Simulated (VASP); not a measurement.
# NaHg2 (P6/mmm) in VASP: relaxation of the atoms with r2SCAN

Aim: the relaxation of the atoms of NaHg2 with r2SCAN.

Program: VASP 6.6.1. These are calculated values, not measurements. Logs are shortened: lines on timing, memory, paths and dates and some standing lists are left out, and cuts for length are marked.

## 1. The cell of the first run

The structure is hexagonal, space group P6/mmm (No. 191). The conventional cell has a = 5.103 Å, b = 5.103 Å, c = 3.311 Å, α = 90.00°, β = 90.00°, γ = 120.00°. Within 4.4 Å of Na (site symmetry 6/mmm) lie 2 Na at 3.31 Å and 12 Hg at 3.38 Å. Within 3.9 Å of Hg (site symmetry -6m2) lie 5 Hg at 2.95 to 3.31 Å and 6 Na at 3.38 Å.

## 2. Relaxation of the atoms, r2SCAN

Contents of POSCAR:

```
NaHg2
1.0
    5.1030972200      0.0000000000      0.0000000000
   -2.5515486100      4.4194118300      0.0000000000
    0.0000000000      0.0000000000      3.3111385800
Na Hg
1 2
Direct
    0.0000000000      0.0000000000      0.0000000000
    0.3333333300      0.6666666700      0.5000000000
    0.6666666700      0.3333333300      0.5000000000
```

Contents of INCAR.step1:

```
  ALGO = Normal
  EDIFF = 1E-4
  ENCUT = 520
  GGA = PE
  ISMEAR = -1
  KPAR = 4
  LASPH = T
  LCHARG = F
  LREAL = F
  LWAVE = T
  NELM = 60
  PREC = Accurate
  SIGMA = 0.1
```

Contents of INCAR.step2:

```
  ALGO = Normal
  EDIFF = 1E-7
  EDIFFG = -0.01
  ENCUT = 520
  IBRION = 2
  ISIF = 2
  ISMEAR = -1
  ISTART = 1
  KPAR = 4
  LASPH = T
  LCHARG = F
  LMIXTAU = T
  LREAL = F
  LWAVE = F
  METAGGA = R2SCAN
  NELM = 60
  NSW = 50
  PREC = Accurate
  SIGMA = 0.1
```

Contents of KPOINTS:

```
k-points
0
Gamma
  8 8 10
```

Potentials or basis: VASP PAW PBE potentials, release 64 (Na_pv, Hg).

Launch:

```
$ cat potpaw_PBE.64/Na_pv/POTCAR potpaw_PBE.64/Hg/POTCAR > POTCAR
$ cp INCAR.step1 INCAR
$ mpirun -np 4 vasp_std > vasp.out
$ cp INCAR.step2 INCAR
$ mpirun -np 4 vasp_std > vasp.out
```

OUTCAR:

```text
EDIFF = 1E-7
   EDIFFG = -0.01
   ENCUT = 520
   IBRION = 2
   ISIF = 2
   ISMEAR = -1
   ISTART = 1
   LASPH = T
   LREAL = F
   METAGGA = R2SCAN
   NELM = 60
   NSW = 50
   PREC = Accurate

 ion  position               nearest neighbor table
   1  0.000  0.000  0.000-
   2  0.333  0.667  0.500-   3 2.95   3 2.95   3 2.95
   3  0.667  0.333  0.500-   2 2.95   2 2.95   2 2.95

  LATTYP: Found a hexagonal cell.
 ALAT       =     5.1030972200
 C/A-ratio  =     0.6488488142

  Lattice vectors:

 A1 = (   5.1030972200,   0.0000000000,   0.0000000000)
 A2 = (  -2.5515486100,   4.4194118300,   0.0000000000)
 A3 = (   0.0000000000,   0.0000000000,   3.3111385800)

Analysis of symmetry for initial positions (statically):
=====================================================================
 Subroutine PRICEL returns:
 Original cell was already a primitive cell.

 Routine SETGRP: Setting up the symmetry group for a
 hexagonal supercell.

 Subroutine GETGRP returns: Found 24 space group operations
 (whereof 24 operations were pure point group operations)
 out of a pool of 24 trial point group operations.

The static configuration has the point symmetry D_6h.

Analysis of symmetry for dynamics (positions and initial velocities):
=====================================================================
 Subroutine PRICEL returns:
 Original cell was already a primitive cell.

 Routine SETGRP: Setting up the symmetry group for a
 hexagonal supercell.

 Subroutine GETGRP returns: Found 24 space group operations
 (whereof 24 operations were pure point group operations)
 out of a pool of 24 trial point group operations.

The dynamic configuration has the point symmetry D_6h.

 Subroutine INISYM returns: Found 24 space group operations
 (whereof 24 operations are pure point group operations),
 and found     1 'primitive' translations

----------------------------------------------------------------------------------------

                                     Primitive cell

  volume of cell :      74.6751

  direct lattice vectors                    reciprocal lattice vectors
     5.103097220  0.000000000  0.000000000     0.195959426  0.113137227  0.000000000
    -2.551548610  4.419411830  0.000000000     0.000000000  0.226274454  0.000000000
     0.000000000  0.000000000  3.311138580     0.000000000  0.000000000  0.302010917

  length of vectors
     5.103097220  5.103097220  3.311138580     0.226274454  0.226274454  0.302010917

  position of ions in fractional coordinates (direct lattice)
     0.000000000  0.000000000  0.000000000
     0.333333330  0.666666670  0.500000000
     0.666666670  0.333333330  0.500000000

  ion indices of the primitive-cell ions
   primitive index   ion index
                 1           1
                 2           2
                 3           3

----------------------------------------------------------------------------------------

 KPOINTS: k-points

Automatic generation of k-mesh.
 Grid dimensions read from file:
 generate k-points for:    8    8   10

 Generating k-lattice:

  Cartesian coordinates                     Fractional coordinates (reciprocal lattice)
     0.024494928  0.014142153  0.000000000     0.125000000  0.000000000  0.000000000
     0.000000000  0.028284307  0.000000000     0.000000000  0.125000000  0.000000000
     0.000000000  0.000000000  0.030201092     0.000000000  0.000000000  0.100000000

  Length of vectors
     0.028284307  0.028284307  0.030201092

  Shift w.r.t. Gamma in fractional coordinates (k-lattice)
     0.000000000  0.000000000  0.000000000

 Subroutine IBZKPT returns following result:
 ===========================================

 Found     60 irreducible k-points:

 Following reciprocal coordinates:
            Coordinates               Weight
  0.000000  0.000000  0.000000      1.000000
  0.125000  0.000000  0.000000      6.000000
  0.250000  0.000000  0.000000      6.000000
  0.375000  0.000000  0.000000      6.000000
  0.500000  0.000000  0.000000      3.000000
  0.125000  0.125000  0.000000      6.000000
[... 16 lines left out ...]
  0.250000  0.000000  0.200000     12.000000
  0.375000  0.000000  0.200000     12.000000
 [... further k-points ...]
   k-points           NKPTS =     60   k-points in BZ     NKDIM =     60   number of bands    NBANDS=     19
   number of dos      NEDOS =    301   number of ions     NIONS =      3
   total plane-waves  NPLWV =  44800
   dimension x,y,z NGX =    40 NGY =   40 NGZ =   28
   dimension x,y,z NGXF=    80 NGYF=   80 NGZF=   56
   ions per type =               1   2
   NGX,Y,Z   is equivalent  to a cutoff of  13.03, 13.03, 14.06 a.u.
   NGXF,Y,Z  is equivalent  to a cutoff of  26.06, 26.06, 28.12 a.u.
 SYSTEM =  unknown system
   PREC   = accura    normal or accurate (medium, high low for compatibility)
   ISTART =      1    job   : 0-new  1-cont  2-samecut
   ICHARG =      0    charge: 1-file 2-atom 10-const
   ISPIN  =      1    spin polarized calculation?
   LNONCOLLINEAR =      F non collinear calculations
   LSORBIT =      F    spin-orbit coupling
   LASPH  =      T    aspherical Exc in radial PAW
   ENCUT  =  520.0 eV  38.22 Ry    6.18 a.u.   9.49  9.49  6.16*2*pi/ulx,y,z
   NELM   =     60;   NELMIN=  2; NELMDL=  0     # of ELM steps
   EDIFF  = 0.1E-06   stopping-criterion for ELM
   LREAL  =      F    real-space projection
   EDIFFG = -.1E-01   stopping-criterion for IOM
   NSW    =     50    number of steps for IOM
   IBRION =      2    ionic relax: 0-MD 1-quasi-New 2-CG
   NFREE  =      1    steps in history (QN), initial steepest desc. (CG)
   ISIF   =      2    stress and relaxation
   ISYM   =      2    0-nonsym 1-usesym 2-fastsym
   POTIM  = 0.5000    time-step for ionic-motion
   TEBEG  =    0.0;   TEEND  =   0.0 temperature during run
   PSTRESS=    0.0 pullay stress
   NELECT =      31.0000    total number of electrons
   NUPDOWN=      -1.0000    fix difference up-down
   EMIN   =  10.00;   EMAX   =-10.00  energy-range for DOS
   EFERMI =   0.00;   METHOD = LEGACY
   ISMEAR =    -1;   SIGMA  =   0.10  broadening in eV -4-tet -1-fermi 0-gaus
   EFERMI_NEDOS =   21; number of points for ismear=-14 and -15
   IALGO  =     38    algorithm
   IMIX   =      4    mixing-type and parameters
     AMIX     =   0.40;   BMIX     =  1.00
     AMIX_MAG =   1.60;   BMIX_MAG =  1.00
  volume/ion in A,a.u.               =      24.89       167.98
  Fermi-wavevector in a.u.,A,eV,Ry     =   1.221247  2.307822 20.292330  1.491444
  Thomas-Fermi vector in A             =   2.356436
   LORBIT       =      0    0 simple, 1 ext, 2 COOP (PROOUT), +10 PAW based schemes
   METAGGA = R2SCAN    functional components
   LHFCALC =     F    Hartree Fock is set to
   AEXX    =    0.0000 exact exchange contribution
   IVDW    =     0    specifies the selected vdW correction
   LEPSILON=     F    determine dielectric tensor
   LRPA    =     F    only Hartree local field effects (RPA)
 conjugate gradient relaxation of ions
 non-spin polarized calculation
  energy-cutoff  :      520.00
  volume of cell :       74.68
 maximum number of plane-waves:      2052
 NGX is ok and might be reduce to    40
   NGX = 19   NGY = 19   NGZ = 13

 number of electron      30.9999986 magnetization

 Free energy of the ion-electron system (eV)
  ---------------------------------------------------
  ext. energy  EPLUGINS =         0.00000000
  ---------------------------------------------------
  free energy    TOTEN  =      -103.09534075 eV

  energy without entropy =     -103.06249516  energy(sigma->0) =     -103.07891796

 E-fermi :   2.1459     XC(G=0): -10.1297

 val. band max:        2.0590969090   @ k =   0.3750   0.2500   0.4000
 cond. band min:       2.1668562467   @ k =   0.1250   0.1250   0.0000
 fundamental gap:      0.1077593377
 Fermi energy:         2.1458590130

 k-point     1 :       0.0000    0.0000    0.0000
  band No.  band energies     occupation
      1     -23.6343      2.00000
      2     -23.6294      2.00000
      3     -23.6292      2.00000
      4      -6.3096      2.00000
      5      -5.9009      2.00000
      6      -5.5342      2.00000
[... 11 lines left out ...]
     18       5.9892      0.00000
     19       5.9894      0.00000

 k-point     2 :       0.1250    0.0000    0.0000
  band No.  band energies     occupation
      1     -23.6343      2.00000
      2     -23.6295      2.00000
      3     -23.6293      2.00000
      4      -6.2391      2.00000
      5      -5.8639      2.00000
      6      -5.6631      2.00000
[... 11 lines left out ...]
     18       5.7136      0.00000
     19       6.5842      0.00000

 k-point     3 :       0.2500    0.0000    0.0000
  band No.  band energies     occupation
      1     -23.6344      2.00000
      2     -23.6298      2.00000
      3     -23.6294      2.00000
      4      -6.1174      2.00000
      5      -5.8482      2.00000
      6      -5.8168      2.00000
[... 11 lines left out ...]
     18       6.9152      0.00000
     19       7.8183      0.00000

 k-point     4 :       0.3750    0.0000    0.0000
  band No.  band energies     occupation
      1     -23.6344      2.00000
      2     -23.6302      2.00000
      3     -23.6294      2.00000
      4      -6.0956      2.00000
      5      -5.9173      2.00000
      6      -5.9041      2.00000
[... 407 lines left out ...]
     18       5.7065      0.00000
     19       6.2823      0.00000

 k-point    23 :       0.2500    0.0000    0.2000
  band No.  band energies     occupation
      1     -23.6543      2.00000
      2     -23.6274      2.00000
      3     -23.6270      2.00000
      4      -6.0565      2.00000
      5      -5.7911      2.00000
      6      -5.7765      2.00000
[... 11 lines left out ...]
     18       6.1226      0.00000
     19       7.5221      0.00000

 k-point    24 :       0.3750    0.0000    0.2000
  band No.  band energies     occupation
      1     -23.6543      2.00000
      2     -23.6277      2.00000
      3     -23.6271      2.00000
      4      -6.0534      2.00000
      5      -5.8902      2.00000
      6      -5.8005      2.00000
[... 11 lines left out ...]
     18       6.7463      0.00000
     19       9.2705      0.00000

 [... further k-points ...]

------------------------ aborting loop because EDIFF is reached ----------------------------------------

  FORCE on cell =-STRESS in cart. coord.  units (eV):
  Direction    XX          YY          ZZ          XY          YZ          ZX
  --------------------------------------------------------------------------------------
  -------------------------------------------------------------------------------------
  Total       -0.1779808     -0.1779808     -0.2073843      0.0000000      0.0000000      0.0000000
  in kB       -3.8186335     -3.8186335     -4.4494967      0.0000000      0.0000000      0.0000000
  external PRESSURE =      -4.0289212 kB  Pullay stress =       0.0000000 kB

 VOLUME and BASIS-vectors are now :
 -----------------------------------------------------------------------------
  energy-cutoff  :      520.00
  volume of cell :       74.68
      direct lattice vectors                 reciprocal lattice vectors
     5.103097220  0.000000000  0.000000000     0.195959426  0.113137227  0.000000000
    -2.551548610  4.419411830  0.000000000     0.000000000  0.226274454  0.000000000
     0.000000000  0.000000000  3.311138580     0.000000000  0.000000000  0.302010917

 POSITION                                       TOTAL-FORCE (eV/Angst)
 -----------------------------------------------------------------------------------
      0.00000      0.00000      0.00000         0.000000     -0.000000      0.000000
     -0.00000      2.94627      1.65557         0.000000      0.000000     -0.000000
      2.55155      1.47314      1.65557        -0.000000      0.000000      0.000000
 -----------------------------------------------------------------------------------
    total drift:                                0.000000     -0.000000      0.000000

  FREE ENERGIE OF THE ION-ELECTRON SYSTEM (eV)
  ---------------------------------------------------
  free  energy   TOTEN  =      -103.0953407518 eV

  energy  without entropy=     -103.0624951608  energy(sigma->0) =     -103.07891796

 reached required accuracy - stopping structural energy minimisation
```

Run time: 66 s. Hardware: 4 MPI ranks of Intel Xeon Platinum 8375C at 2.90GHz (Ice Lake), shared host; peak memory 0.26 GiB.

What came out:

```yaml
Free_energy: -103.0953 eV
Pressure_after_relaxing: -0.4 GPa
Band_gap_on_the_k_mesh: zero (an odd number of electrons rules out a gap without spin polarisation)
```

Final structure:
```
Na Hg
1.0
     5.10310    0.00000    0.00000
    -2.55155    4.41941    0.00000
     0.00000    0.00000    3.31114
Na Hg
1 2
Direct
  0.00000 0.00000 0.00000
  0.33333 0.66667 0.50000
  0.66667 0.33333 0.50000
```

Caveat: the PAW data sets were made with another functional, which shifts forces and pressure a little; spin-orbit coupling is left out, which moves the levels of the heavy elements.

The gap in the log of VASP goes by the Fermi energy; the results here count the filled bands.